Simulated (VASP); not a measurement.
# K2ScAgF6 (Fm-3m) in VASP: single point with PBEsol

Aim: the single point of K2ScAgF6 with PBEsol.

All numbers are computed with VASP 6.6.1; they aren't measurements. Logs are shortened: lines on timing, memory, paths and dates and some standing lists are left out, and cuts for length are marked.

## Step 1: The cell of the first run

The structure is cubic, space group Fm-3m (No. 225). The conventional cell has a = 8.729 Å, b = 8.729 Å, c = 8.729 Å, α = 90.00°, β = 90.00°, γ = 90.00°. K (site symmetry -43m) has 12 F at 3.09 Å and 4 Sc at 3.78 Å and 4 Ag at 3.78 Å within 4.1 Å. Within 2.6 Å of Sc (site symmetry m-3m) lie 6 F at 2.00 Å. Ag (site symmetry m-3m) has 6 F at 2.37 Å within 3.1 Å. Within 2.6 Å of F (site symmetry 4mm) lie 1 Sc at 2.00 Å and 1 Ag at 2.37 Å.

## Step 2: Single point, PBEsol

File INCAR:

```
SYSTEM = K2ScAgF6
PREC     = Accurate       ! precision mode
ENCUT    = 700            ! plane-wave cutoff, eV
EDIFF    = 1E-6           ! SCF threshold, eV
ISMEAR   = 0              ! smearing method
SIGMA    = 0.05           ! smearing width, eV
LREAL    = .FALSE.        ! projectors in reciprocal space
LASPH    = .TRUE.         ! aspherical terms in the spheres
NELM     = 120            ! most SCF steps
ALGO     = Normal         ! electronic algorithm
ISIF     = 2              ! what is computed and relaxed
LWAVE    = .FALSE.        ! write WAVECAR
LCHARG   = .FALSE.        ! write CHGCAR
GGA      = PS             ! functional
NBANDS   = 56             ! bands
GGA_COMPAT= .FALSE.
```

File KPOINTS:

```
regular mesh
0
G
  6 6 6
  0 0 0
```

File POSCAR:

```
K2ScAgF6
1.0
    0.0000000000      4.3643476691      4.3643476691
    4.3643476691      0.0000000000      4.3643476691
    4.3643476691      4.3643476691      0.0000000000
K Sc Ag F
2 1 1 6
Direct
    0.2500000000      0.2500000000      0.2500000000
    0.7500000000      0.7500000000      0.7500000000
    0.0000000000      0.0000000000      0.0000000000
    0.5000000000      0.5000000000      0.5000000000
    0.2290232592      0.2290232592      0.7709767408
    0.2290232592      0.7709767408      0.7709767408
    0.7709767408      0.7709767408      0.2290232592
    0.2290232592      0.7709767408      0.2290232592
    0.7709767408      0.2290232592      0.7709767408
    0.7709767408      0.2290232592      0.2290232592
```

Potentials or basis: VASP PAW PBE potentials, release 64 (K_sv, Sc_sv, Ag_sv_GW, F).

Run with:

```bash
> cat potpaw_PBE.64/K_sv/POTCAR potpaw_PBE.64/Sc_sv/POTCAR potpaw_PBE.64/Ag_sv_GW/POTCAR potpaw_PBE.64/F/POTCAR > POTCAR
> mpirun -np 1 vasp_std > vasp.out
```

OUTCAR:

```text
SYSTEM = K2ScAgF6
   PREC = Accurate
   ENCUT = 700
   EDIFF = 1E-6
   ISMEAR = 0
   LREAL = .FALSE.
   LASPH = .TRUE.
   NELM = 120
   ISIF = 2
   GGA = PS

 ion  position               nearest neighbor table
   1  0.250  0.250  0.250-
   2  0.750  0.750  0.750-
   3  0.000  0.000  0.000-   5 2.00   6 2.00   7 2.00   8 2.00   9 2.00  10 2.00
   4  0.500  0.500  0.500-
   5  0.229  0.229  0.771-   3 2.00
   6  0.229  0.771  0.771-   3 2.00
   7  0.771  0.771  0.229-   3 2.00
   8  0.229  0.771  0.229-   3 2.00
   9  0.771  0.229  0.771-   3 2.00
  10  0.771  0.229  0.229-   3 2.00

  LATTYP: Found a face centered cubic cell.
 ALAT       =     8.7286953382

  Lattice vectors:

 A1 = (   0.0000000000,   4.3643476691,   4.3643476691)
 A2 = (   4.3643476691,   0.0000000000,   4.3643476691)
 A3 = (   4.3643476691,   4.3643476691,   0.0000000000)

Analysis of symmetry for initial positions (statically):
=====================================================================
 Subroutine PRICEL returns:
 Original cell was already a primitive cell.

 Routine SETGRP: Setting up the symmetry group for a
 face centered cubic supercell.

 Subroutine GETGRP returns: Found 48 space group operations
 (whereof 48 operations were pure point group operations)
 out of a pool of 48 trial point group operations.

The static configuration has the point symmetry O_h .

Analysis of symmetry for dynamics (positions and initial velocities):
=====================================================================
 Subroutine PRICEL returns:
 Original cell was already a primitive cell.

 Routine SETGRP: Setting up the symmetry group for a
 face centered cubic supercell.

 Subroutine GETGRP returns: Found 48 space group operations
 (whereof 48 operations were pure point group operations)
 out of a pool of 48 trial point group operations.

The dynamic configuration has the point symmetry O_h .

 Subroutine INISYM returns: Found 48 space group operations
 (whereof 48 operations are pure point group operations),
 and found     1 'primitive' translations

----------------------------------------------------------------------------------------

                                     Primitive cell

  volume of cell :     166.2601

  direct lattice vectors                    reciprocal lattice vectors
     0.000000000  4.364347669  4.364347669    -0.114564658  0.114564658  0.114564658
     4.364347669  0.000000000  4.364347669     0.114564658 -0.114564658  0.114564658
     4.364347669  4.364347669  0.000000000     0.114564658  0.114564658 -0.114564658

  length of vectors
     6.172119665  6.172119665  6.172119665     0.198431809  0.198431809  0.198431809

  position of ions in fractional coordinates (direct lattice)
     0.250000000  0.250000000  0.250000000
     0.750000000  0.750000000  0.750000000
     0.000000000  0.000000000  0.000000000
     0.500000000  0.500000000  0.500000000
     0.229023259  0.229023259  0.770976741
     0.229023259  0.770976741  0.770976741
     0.770976741  0.770976741  0.229023259
     0.229023259  0.770976741  0.229023259
     0.770976741  0.229023259  0.770976741
     0.770976741  0.229023259  0.229023259

  ion indices of the primitive-cell ions
   primitive index   ion index
                 1           1
                 2           2
                 3           3
                 4           4
                 5           5
                 6           6
                 7           7
                 8           8
                 9           9
                10          10

----------------------------------------------------------------------------------------

 KPOINTS: regular mesh

Automatic generation of k-mesh.
 Grid dimensions read from file:
 generate k-points for:    6    6    6

 Generating k-lattice:

  Cartesian coordinates                     Fractional coordinates (reciprocal lattice)
    -0.019094110  0.019094110  0.019094110     0.166666667  0.000000000  0.000000000
     0.019094110 -0.019094110  0.019094110     0.000000000  0.166666667  0.000000000
     0.019094110  0.019094110 -0.019094110     0.000000000  0.000000000  0.166666667

  Length of vectors
     0.033071968  0.033071968  0.033071968

  Shift w.r.t. Gamma in fractional coordinates (k-lattice)
     0.000000000  0.000000000  0.000000000

 Subroutine IBZKPT returns following result:
 ===========================================

 Found     16 irreducible k-points:

 Following reciprocal coordinates:
            Coordinates               Weight
  0.000000  0.000000  0.000000      1.000000
  0.166667  0.000000  0.000000      8.000000
  0.333333  0.000000  0.000000      8.000000
  0.500000  0.000000  0.000000      4.000000
  0.166667  0.166667  0.000000      6.000000
  0.333333  0.166667  0.000000     24.000000
[... 8 lines left out ...]
 -0.333333  0.333333  0.166667     24.000000
 -0.333333  0.500000  0.166667     12.000000
   k-points           NKPTS =     16   k-points in BZ     NKDIM =     16   number of bands    NBANDS=     56
   number of dos      NEDOS =    301   number of ions     NIONS =     10
   total plane-waves  NPLWV = 157464
   dimension x,y,z NGX =    54 NGY =   54 NGZ =   54
   dimension x,y,z NGXF=   108 NGYF=  108 NGZF=  108
   ions per type =               2   1   1   6
   NGX,Y,Z   is equivalent  to a cutoff of  14.54, 14.54, 14.54 a.u.
   NGXF,Y,Z  is equivalent  to a cutoff of  29.09, 29.09, 29.09 a.u.
 SYSTEM =  K2ScAgF6
   PREC   = accura    normal or accurate (medium, high low for compatibility)
   ISTART =      0    job   : 0-new  1-cont  2-samecut
   ICHARG =      2    charge: 1-file 2-atom 10-const
   ISPIN  =      1    spin polarized calculation?
   LNONCOLLINEAR =      F non collinear calculations
   LSORBIT =      F    spin-orbit coupling
   LASPH  =      T    aspherical Exc in radial PAW
   ENCUT  =  700.0 eV  51.45 Ry    7.17 a.u.  13.31 13.31 13.31*2*pi/ulx,y,z
   NELM   =    120;   NELMIN=  2; NELMDL= -5     # of ELM steps
   EDIFF  = 0.1E-05   stopping-criterion for ELM
   LREAL  =      F    real-space projection
   EDIFFG = 0.1E-04   stopping-criterion for IOM
   NSW    =      0    number of steps for IOM
   IBRION =     -1    ionic relax: 0-MD 1-quasi-New 2-CG
   NFREE  =      0    steps in history (QN), initial steepest desc. (CG)
   ISIF   =      2    stress and relaxation
   ISYM   =      2    0-nonsym 1-usesym 2-fastsym
   POTIM  = 0.5000    time-step for ionic-motion
   TEBEG  =    0.0;   TEEND  =   0.0 temperature during run
   PSTRESS=    0.0 pullay stress
   NELECT =      90.0000    total number of electrons
   NUPDOWN=      -1.0000    fix difference up-down
   EMIN   =  10.00;   EMAX   =-10.00  energy-range for DOS
   EFERMI =   0.00;   METHOD = LEGACY
   ISMEAR =     0;   SIGMA  =   0.05  broadening in eV -4-tet -1-fermi 0-gaus
   EFERMI_NEDOS =   21; number of points for ismear=-14 and -15
   IALGO  =     38    algorithm
   IMIX   =      4    mixing-type and parameters
     AMIX     =   0.40;   BMIX     =  1.00
     AMIX_MAG =   1.60;   BMIX_MAG =  1.00
  volume/ion in A,a.u.               =      16.63       112.20
  Fermi-wavevector in a.u.,A,eV,Ry     =   1.334217  2.521304 24.220191  1.780134
  Thomas-Fermi vector in A             =   2.463015
   LORBIT       =      0    0 simple, 1 ext, 2 COOP (PROOUT), +10 PAW based schemes
   GGA     = PS    functional components
   LHFCALC =     F    Hartree Fock is set to
   AEXX    =    0.0000 exact exchange contribution
   IVDW    =     0    specifies the selected vdW correction
   LEPSILON=     F    determine dielectric tensor
   LRPA    =     F    only Hartree local field effects (RPA)
 non-spin polarized calculation
 Gauss-broadening in eV      SIGMA  =   0.05
  energy-cutoff  :      700.00
  volume of cell :      166.26
 maximum number of plane-waves:      7046
 NGX is ok and might be reduce to    54
   NGX = 27   NGY = 27   NGZ = 27

 number of electron      89.9999992 magnetization

 Free energy of the ion-electron system (eV)
  ---------------------------------------------------
  ext. energy  EPLUGINS =         0.00000000
  ---------------------------------------------------
  free energy    TOTEN  =       -50.69319017 eV

  energy without entropy =      -50.69319017  energy(sigma->0) =      -50.69319017

 E-fermi :   0.6395     XC(G=0):  -9.1782

 val. band max:        0.3982985953   @ k =   0.5000   0.0000   0.0000
 cond. band min:       3.2435084027   @ k =   0.0000   0.0000   0.0000
 fundamental gap:      2.8452098074
 Fermi energy:         0.6395080171

 k-point     1 :       0.0000    0.0000    0.0000
  band No.  band energies     occupation
      1     -88.1072      2.00000
      2     -51.6883      2.00000
      3     -51.6883      2.00000
      4     -51.6883      2.00000
      5     -47.6266      2.00000
      6     -28.5221      2.00000
[... 48 lines left out ...]
     55       7.7773      0.00000
     56       7.7795      0.00000

 k-point     2 :       0.1667    0.0000    0.0000
  band No.  band energies     occupation
      1     -88.1072      2.00000
      2     -51.6883      2.00000
      3     -51.6883      2.00000
      4     -51.6883      2.00000
      5     -47.6266      2.00000
      6     -28.5211      2.00000
[... 48 lines left out ...]
     55       7.8627      0.00000
     56       7.8627      0.00000

 k-point     3 :       0.3333    0.0000    0.0000
  band No.  band energies     occupation
      1     -88.1072      2.00000
      2     -51.6883      2.00000
      3     -51.6883      2.00000
      4     -51.6883      2.00000
      5     -47.6266      2.00000
      6     -28.5183      2.00000
[... 700 lines left out ...]
 k-point    15 :      -0.3333    0.3333    0.1667
  band No.  band energies     occupation
      1     -88.1072      2.00000
      2     -51.6883      2.00000
      3     -51.6883      2.00000
      4     -51.6883      2.00000
      5     -47.6266      2.00000
      6     -28.5144      2.00000
[... 48 lines left out ...]
     55       8.2496      0.00000
     56       8.2693      0.00000

 k-point    16 :      -0.3333    0.5000    0.1667
  band No.  band energies     occupation
      1     -88.1072      2.00000
      2     -51.6883      2.00000
      3     -51.6883      2.00000
      4     -51.6883      2.00000
      5     -47.6266      2.00000
      6     -28.5157      2.00000
[... 48 lines left out ...]
     55       8.0923      0.00000
     56       8.3617      0.00000

------------------------ aborting loop because EDIFF is reached ----------------------------------------

  FORCE on cell =-STRESS in cart. coord.  units (eV):
  Direction    XX          YY          ZZ          XY          YZ          ZX
  --------------------------------------------------------------------------------------
  -------------------------------------------------------------------------------------
  Total        0.0225055      0.0225055      0.0225055      0.0000000      0.0000000      0.0000000
  in kB        0.2168755      0.2168755      0.2168755      0.0000000      0.0000000      0.0000000
  external PRESSURE =       0.2168755 kB  Pullay stress =       0.0000000 kB

 VOLUME and BASIS-vectors are now :
 -----------------------------------------------------------------------------
  energy-cutoff  :      700.00
  volume of cell :      166.26
      direct lattice vectors                 reciprocal lattice vectors
     0.000000000  4.364347669  4.364347669    -0.114564658  0.114564658  0.114564658
     4.364347669  0.000000000  4.364347669     0.114564658 -0.114564658  0.114564658
     4.364347669  4.364347669  0.000000000     0.114564658  0.114564658 -0.114564658

 POSITION                                       TOTAL-FORCE (eV/Angst)
 -----------------------------------------------------------------------------------
      2.18217      2.18217      2.18217         0.000000     -0.000000     -0.000000
      6.54652      6.54652      6.54652         0.000000     -0.000000     -0.000000
      0.00000      0.00000      0.00000         0.000000     -0.000000     -0.000000
      4.36435      4.36435      4.36435        -0.000000     -0.000000     -0.000000
      4.36435      4.36435      1.99907         0.000000     -0.000000      0.093721
      6.72962      4.36435      4.36435        -0.093721     -0.000000     -0.000000
      4.36435      4.36435      6.72962         0.000000     -0.000000     -0.093721
      4.36435      1.99907      4.36435         0.000000      0.093721     -0.000000
      4.36435      6.72962      4.36435         0.000000     -0.093721     -0.000000
      1.99907      4.36435      4.36435         0.093721     -0.000000     -0.000000
 -----------------------------------------------------------------------------------
    total drift:                               -0.000000      0.000000      0.000000

  FREE ENERGIE OF THE ION-ELECTRON SYSTEM (eV)
  ---------------------------------------------------
  free  energy   TOTEN  =       -50.6931901710 eV

  energy  without entropy=      -50.6931901710  energy(sigma->0) =      -50.69319017
```

Wall time 5.7 min (1 thread of Intel Xeon Platinum 8488C (Sapphire Rapids), shared host); peak memory 0.56 GiB.

Results:

* Free energy: -50.6932 eV
* Pressure: 0.0 GPa
* Largest force: 0.094 eV/Å
* Band gap on the k mesh: 2.85 eV (least direct gap 3.13 eV)

Forces on the atoms (eV/Å):
```
K    0.000  0.000  0.000
K    0.000  0.000  0.000
Sc   0.000  0.000  0.000
Ag   0.000  0.000  0.000
F    0.000  0.000  0.094
F   -0.094  0.000  0.000
F    0.000  0.000 -0.094
F    0.000  0.094  0.000
F    0.000 -0.094  0.000
F    0.094  0.000  0.000
```

Levels at points of the mesh, in eV from the valence-band top:
| k point | band 43 | band 44 | band 45 | band 46 | band 47 | band 48 |
| --- | --- | --- | --- | --- | --- | --- |
| (0.00, 0.00, 0.00) | -1.07 | -0.29 | -0.29 | 2.85 | 4.56 | 4.56 |
| (0.50, 0.00, 0.00) | -0.97 | 0.00 | 0.00 | 4.31 | 4.52 | 4.56 |
| (0.50, 0.50, 0.00) | -0.91 | -0.29 | -0.25 | 3.95 | 4.60 | 4.63 |

Caveat: the PAW data sets were made with another functional, which shifts forces and pressure a little.
